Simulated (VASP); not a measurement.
# Ta2O5 (I4/mmm) in VASP: single point with r2SCAN

Aim: the single point of Ta2O5 with r2SCAN.

All numbers are computed with VASP 6.6.1; they aren't measurements. Logs are shortened: lines on timing, memory, paths and dates and some standing lists are left out, and cuts for length are marked.

## 1. The cell of the first run

The structure is tetragonal, space group I4/mmm (No. 139). The conventional cell has a = 5.247 Å, b = 5.247 Å, c = 9.551 Å, α = 90.00°, β = 90.00°, γ = 90.00°. Ta (site symmetry 4mm) has 5 O at 1.88 to 1.92 Å within 2.5 Å. O (site symmetry 4/mmm) has 2 Ta at 1.88 Å within 2.5 Å. O (site symmetry 2/m) has 2 Ta at 1.92 Å within 2.5 Å.

## 2. Single point, r2SCAN

POSCAR reads:

```
Ta2O5
1.0
   -2.6235558931      2.6235558931      4.7757106043
    2.6235558931     -2.6235558931      4.7757106043
    2.6235558931      2.6235558931     -4.7757106043
Ta O
2 5
Direct
    0.1972472311      0.1972472311      0.0000000000
    0.8027527689      0.8027527689      0.0000000000
    0.0000000000      0.0000000000      0.0000000000
    0.5000000000      0.0000000000      0.0000000000
    0.0000000000      0.5000000000      0.0000000000
    0.0000000000      0.0000000000      0.5000000000
    0.5000000000      0.5000000000      0.5000000000
```

INCAR.step1 reads:

```
SYSTEM = Ta2O5
PREC = Accurate
ENCUT = 520
ISMEAR = 0
SIGMA = 0.05
LREAL = .FALSE.
LASPH = .TRUE.
NELM = 80
NBANDS = 35
GGA = PE
ALGO = Normal
EDIFF = 1E-4
LWAVE = .TRUE.
LCHARG = .FALSE.
```

INCAR.step2 reads:

```
SYSTEM = Ta2O5
PREC = Accurate
ENCUT = 520
EDIFF = 1E-6
ISMEAR = 0
SIGMA = 0.05
LREAL = .FALSE.
LASPH = .TRUE.
NELM = 80
ALGO = Normal
ISIF = 2
LWAVE = .FALSE.
LCHARG = .TRUE.
METAGGA = R2SCAN
LMIXTAU = .TRUE.
LELF = .TRUE.
LVHAR = .TRUE.
NBANDS = 35
ISTART = 1
```

KPOINTS reads:

```
regular mesh
0
G
  8 8 8
  0 0 0
```

Potentials or basis: VASP PAW PBE potentials, release 64 (Ta_pv, O).

Started as:

```console
$ cat potpaw_PBE.64/Ta_pv/POTCAR potpaw_PBE.64/O/POTCAR > POTCAR
$ cp INCAR.step1 INCAR
$ mpirun -np 1 vasp_std > vasp.out
$ cp INCAR.step2 INCAR
$ mpirun -np 1 vasp_std > vasp.out
```

OUTCAR:

```text
SYSTEM = Ta2O5
   PREC = Accurate
   ENCUT = 520
   EDIFF = 1E-6
   ISMEAR = 0
   LREAL = .FALSE.
   LASPH = .TRUE.
   NELM = 80
   ISIF = 2
   METAGGA = R2SCAN
   ISTART = 1

 ion  position               nearest neighbor table
   1  0.197  0.197  0.000-   3 1.88   4 1.92   5 1.92   7 1.92   6 1.92
   2  0.803  0.803  0.000-   3 1.88   4 1.92   5 1.92   6 1.92   7 1.92
   3  0.000  0.000  0.000-   1 1.88   2 1.88
   4  0.500  0.000  0.000-   1 1.92   2 1.92
   5  0.000  0.500  0.000-   1 1.92   2 1.92
   6  0.000  0.000  0.500-   1 1.92   2 1.92
   7  0.500  0.500  0.500-   2 1.92   1 1.92

  LATTYP: Found a body centered tetragonal cell.
 ALAT       =     5.2471117862
 C/A-ratio  =     1.8203197488

  Lattice vectors:

 A1 = (  -2.6235558931,   2.6235558931,   4.7757106043)
 A2 = (   2.6235558931,  -2.6235558931,   4.7757106043)
 A3 = (   2.6235558931,   2.6235558931,  -4.7757106043)

Analysis of symmetry for initial positions (statically):
=====================================================================
 Subroutine PRICEL returns:
 Original cell was already a primitive cell.

 Routine SETGRP: Setting up the symmetry group for a
 body centered tetragonal supercell.

 Subroutine GETGRP returns: Found 16 space group operations
 (whereof 16 operations were pure point group operations)
 out of a pool of 16 trial point group operations.

The static configuration has the point symmetry D_4h.

Analysis of symmetry for dynamics (positions and initial velocities):
=====================================================================
 Subroutine PRICEL returns:
 Original cell was already a primitive cell.

 Routine SETGRP: Setting up the symmetry group for a
 body centered tetragonal supercell.

 Subroutine GETGRP returns: Found 16 space group operations
 (whereof 16 operations were pure point group operations)
 out of a pool of 16 trial point group operations.

The dynamic configuration has the point symmetry D_4h.

 Subroutine INISYM returns: Found 16 space group operations
 (whereof 16 operations are pure point group operations),
 and found     1 'primitive' translations

----------------------------------------------------------------------------------------

                                     Primitive cell

  volume of cell :     131.4857

[... 94 lines left out ...]
   LSORBIT =      F    spin-orbit coupling
   LASPH  =      T    aspherical Exc in radial PAW
   ENCUT  =  520.0 eV  38.22 Ry    6.18 a.u.  11.24 11.24 11.24*2*pi/ulx,y,z
   NELM   =     80;   NELMIN=  2; NELMDL=  0     # of ELM steps
   EDIFF  = 0.1E-05   stopping-criterion for ELM
   LREAL  =      F    real-space projection
[... 7 lines left out ...]
   TEBEG  =    0.0;   TEEND  =   0.0 temperature during run
   PSTRESS=    0.0 pullay stress
   NELECT =      52.0000    total number of electrons
   NUPDOWN=      -1.0000    fix difference up-down
   EMIN   =  10.00;   EMAX   =-10.00  energy-range for DOS
   EFERMI =   0.00;   METHOD = LEGACY
   ISMEAR =     0;   SIGMA  =   0.05  broadening in eV -4-tet -1-fermi 0-gaus
   EFERMI_NEDOS =   21; number of points for ismear=-14 and -15
   IALGO  =     38    algorithm
   IMIX   =      4    mixing-type and parameters
     AMIX     =   0.40;   BMIX     =  1.00
     AMIX_MAG =   1.60;   BMIX_MAG =  1.00
  volume/ion in A,a.u.               =      18.78       126.76
  Fermi-wavevector in a.u.,A,eV,Ry     =   1.201664  2.270816 19.646765  1.443996
  Thomas-Fermi vector in A             =   2.337467
   LORBIT       =      0    0 simple, 1 ext, 2 COOP (PROOUT), +10 PAW based schemes
   METAGGA = R2SCAN    functional components
   LHFCALC =     F    Hartree Fock is set to
   AEXX    =    0.0000 exact exchange contribution
   IVDW    =     0    specifies the selected vdW correction
   LEPSILON=     F    determine dielectric tensor
   LRPA    =     F    only Hartree local field effects (RPA)
 non-spin polarized calculation
 Gauss-broadening in eV      SIGMA  =   0.05
  energy-cutoff  :      520.00
  volume of cell :      131.49
 maximum number of plane-waves:      3568
 NGX is ok and might be reduce to    48
   NGX = 23   NGY = 23   NGZ = 23

 number of electron      52.0000003 magnetization

 Free energy of the ion-electron system (eV)
  ---------------------------------------------------
  ext. energy  EPLUGINS =         0.00000000
  ---------------------------------------------------
  free energy    TOTEN  =      -147.39282811 eV

  energy without entropy =     -147.39282811  energy(sigma->0) =     -147.39282811

 E-fermi :  -0.1188     XC(G=0):  -8.6151

 val. band max:       -0.3978917159   @ k =   0.0000   0.0000   0.0000
 cond. band min:       1.7209861618   @ k =   0.0000   0.0000   0.0000
 fundamental gap:      2.1188778777
 Fermi energy:        -0.1187598294

 k-point     1 :       0.0000    0.0000    0.0000
  band No.  band energies     occupation
      1     -36.8565      2.00000
      2     -36.7327      2.00000
      3     -36.6036      2.00000
      4     -36.6036      2.00000
      5     -36.4720      2.00000
      6     -36.4720      2.00000
[... 901 lines left out ...]
     34       5.7591      0.00000
     35       6.6214      0.00000

 [... further k-points ...]

------------------------ aborting loop because EDIFF is reached ----------------------------------------

  FORCE on cell =-STRESS in cart. coord.  units (eV):
  Direction    XX          YY          ZZ          XY          YZ          ZX
  --------------------------------------------------------------------------------------
  -------------------------------------------------------------------------------------
  Total        0.9673606      0.9673606      0.6484310      0.0000000      0.0000000      0.0000000
  in kB       11.7874627     11.7874627      7.9012480      0.0000000      0.0000000      0.0000000
  external PRESSURE =      10.4920578 kB  Pullay stress =       0.0000000 kB

 VOLUME and BASIS-vectors are now :
 -----------------------------------------------------------------------------
  energy-cutoff  :      520.00
  volume of cell :      131.49
      direct lattice vectors                 reciprocal lattice vectors
    -2.623555893  2.623555893  4.775710604     0.000000000  0.190581036  0.104696461
     2.623555893 -2.623555893  4.775710604     0.190581036  0.000000000  0.104696461
     2.623555893  2.623555893 -4.775710604     0.190581036  0.190581036  0.000000000

 POSITION                                       TOTAL-FORCE (eV/Angst)
 -----------------------------------------------------------------------------------
      0.00000      0.00000      1.88399         0.000000      0.000000      0.019479
      0.00000      0.00000      7.66743        -0.000000     -0.000000     -0.019479
      0.00000      0.00000      0.00000        -0.000000     -0.000000      0.000000
     -1.31178      1.31178      2.38786        -0.000000     -0.000000      0.000000
      1.31178     -1.31178      2.38786        -0.000000     -0.000000      0.000000
      1.31178      1.31178     -2.38786        -0.000000     -0.000000      0.000000
      1.31178      1.31178      2.38786        -0.000000     -0.000000      0.000000
 -----------------------------------------------------------------------------------
    total drift:                                0.000000      0.000000     -0.000000

  FREE ENERGIE OF THE ION-ELECTRON SYSTEM (eV)
  ---------------------------------------------------
  free  energy   TOTEN  =      -147.3928281095 eV

  energy  without entropy=     -147.3928281095  energy(sigma->0) =     -147.39282811
```

OUTCAR.step1:

```text
SYSTEM = Ta2O5
   PREC = Accurate
   ENCUT = 520
   ISMEAR = 0
   LREAL = .FALSE.
   LASPH = .TRUE.
[... 1154 lines left out ...]
      1.31178     -1.31178      2.38786         0.000000      0.000000     -0.000000
      1.31178      1.31178     -2.38786         0.000000      0.000000     -0.000000
      1.31178      1.31178      2.38786         0.000000      0.000000      0.000000
 -----------------------------------------------------------------------------------
    total drift:                                0.000000      0.000000     -0.000000

  FREE ENERGIE OF THE ION-ELECTRON SYSTEM (eV)
  ---------------------------------------------------
  free  energy   TOTEN  =       -67.5124699514 eV

  energy  without entropy=      -67.5124699514  energy(sigma->0) =      -67.51246995
```

OSZICAR.step1:

```text
N       E                     dE             d eps       ncg     rms          rms(c)
DAV:   1     0.448502931498E+03    0.44850E+03   -0.28003E+04  4210   0.140E+03
DAV:   2    -0.516349097622E+02   -0.50014E+03   -0.48615E+03  5300   0.385E+02
DAV:   3    -0.828038553143E+02   -0.31169E+02   -0.31018E+02  4661   0.991E+01
DAV:   4    -0.832554625665E+02   -0.45161E+00   -0.45039E+00  5305   0.130E+01
DAV:   5    -0.832625927699E+02   -0.71302E-02   -0.71265E-02  4930   0.161E+00    0.525E+01
DAV:   6    -0.679659297711E+02    0.15297E+02   -0.70521E+01  4770   0.525E+01    0.189E+01
DAV:   7    -0.676395387853E+02    0.32639E+00   -0.38885E+00  4728   0.120E+01    0.136E+01
DAV:   8    -0.675229539271E+02    0.11658E+00   -0.53894E-01  5367   0.609E+00    0.312E+00
DAV:   9    -0.675097343417E+02    0.13220E-01   -0.41208E-02  4833   0.163E+00    0.509E-01
DAV:  10    -0.675121669375E+02   -0.24326E-02   -0.15458E-02  4416   0.763E-01    0.187E-01
DAV:  11    -0.675123546282E+02   -0.18769E-03   -0.10942E-03  5003   0.236E-01    0.596E-02
DAV:  12    -0.675124693293E+02   -0.11470E-03   -0.14917E-04  3264   0.883E-02    0.477E-02
DAV:  13    -0.675124699514E+02   -0.62204E-06   -0.23121E-05  3349   0.455E-02
   1 F= -.67512470E+02 E0= -.67512470E+02  d E =-.551475E-20
```

Run time: 13 min. Hardware: 1 thread of Intel Xeon Platinum 8488C (Sapphire Rapids), shared host; peak memory 0.49 GiB.

What came out:

```
Free energy            : -147.3928 eV
Pressure               : 1.0 GPa
Largest force          : 0.019 eV/Å
Band gap on the k mesh : 2.12 eV
```

Forces in eV/Å, atoms in the order of the input:
```
Ta   0.000  0.000  0.019
Ta   0.000  0.000 -0.019
O    0.000  0.000  0.000
O    0.000  0.000  0.000
O    0.000  0.000  0.000
O    0.000  0.000  0.000
O    0.000  0.000  0.000
```

Caveat: the PAW data sets were made with another functional, which shifts forces and pressure a little; spin-orbit coupling is left out, which moves the levels of the heavy elements. A k mesh can miss the band edges.
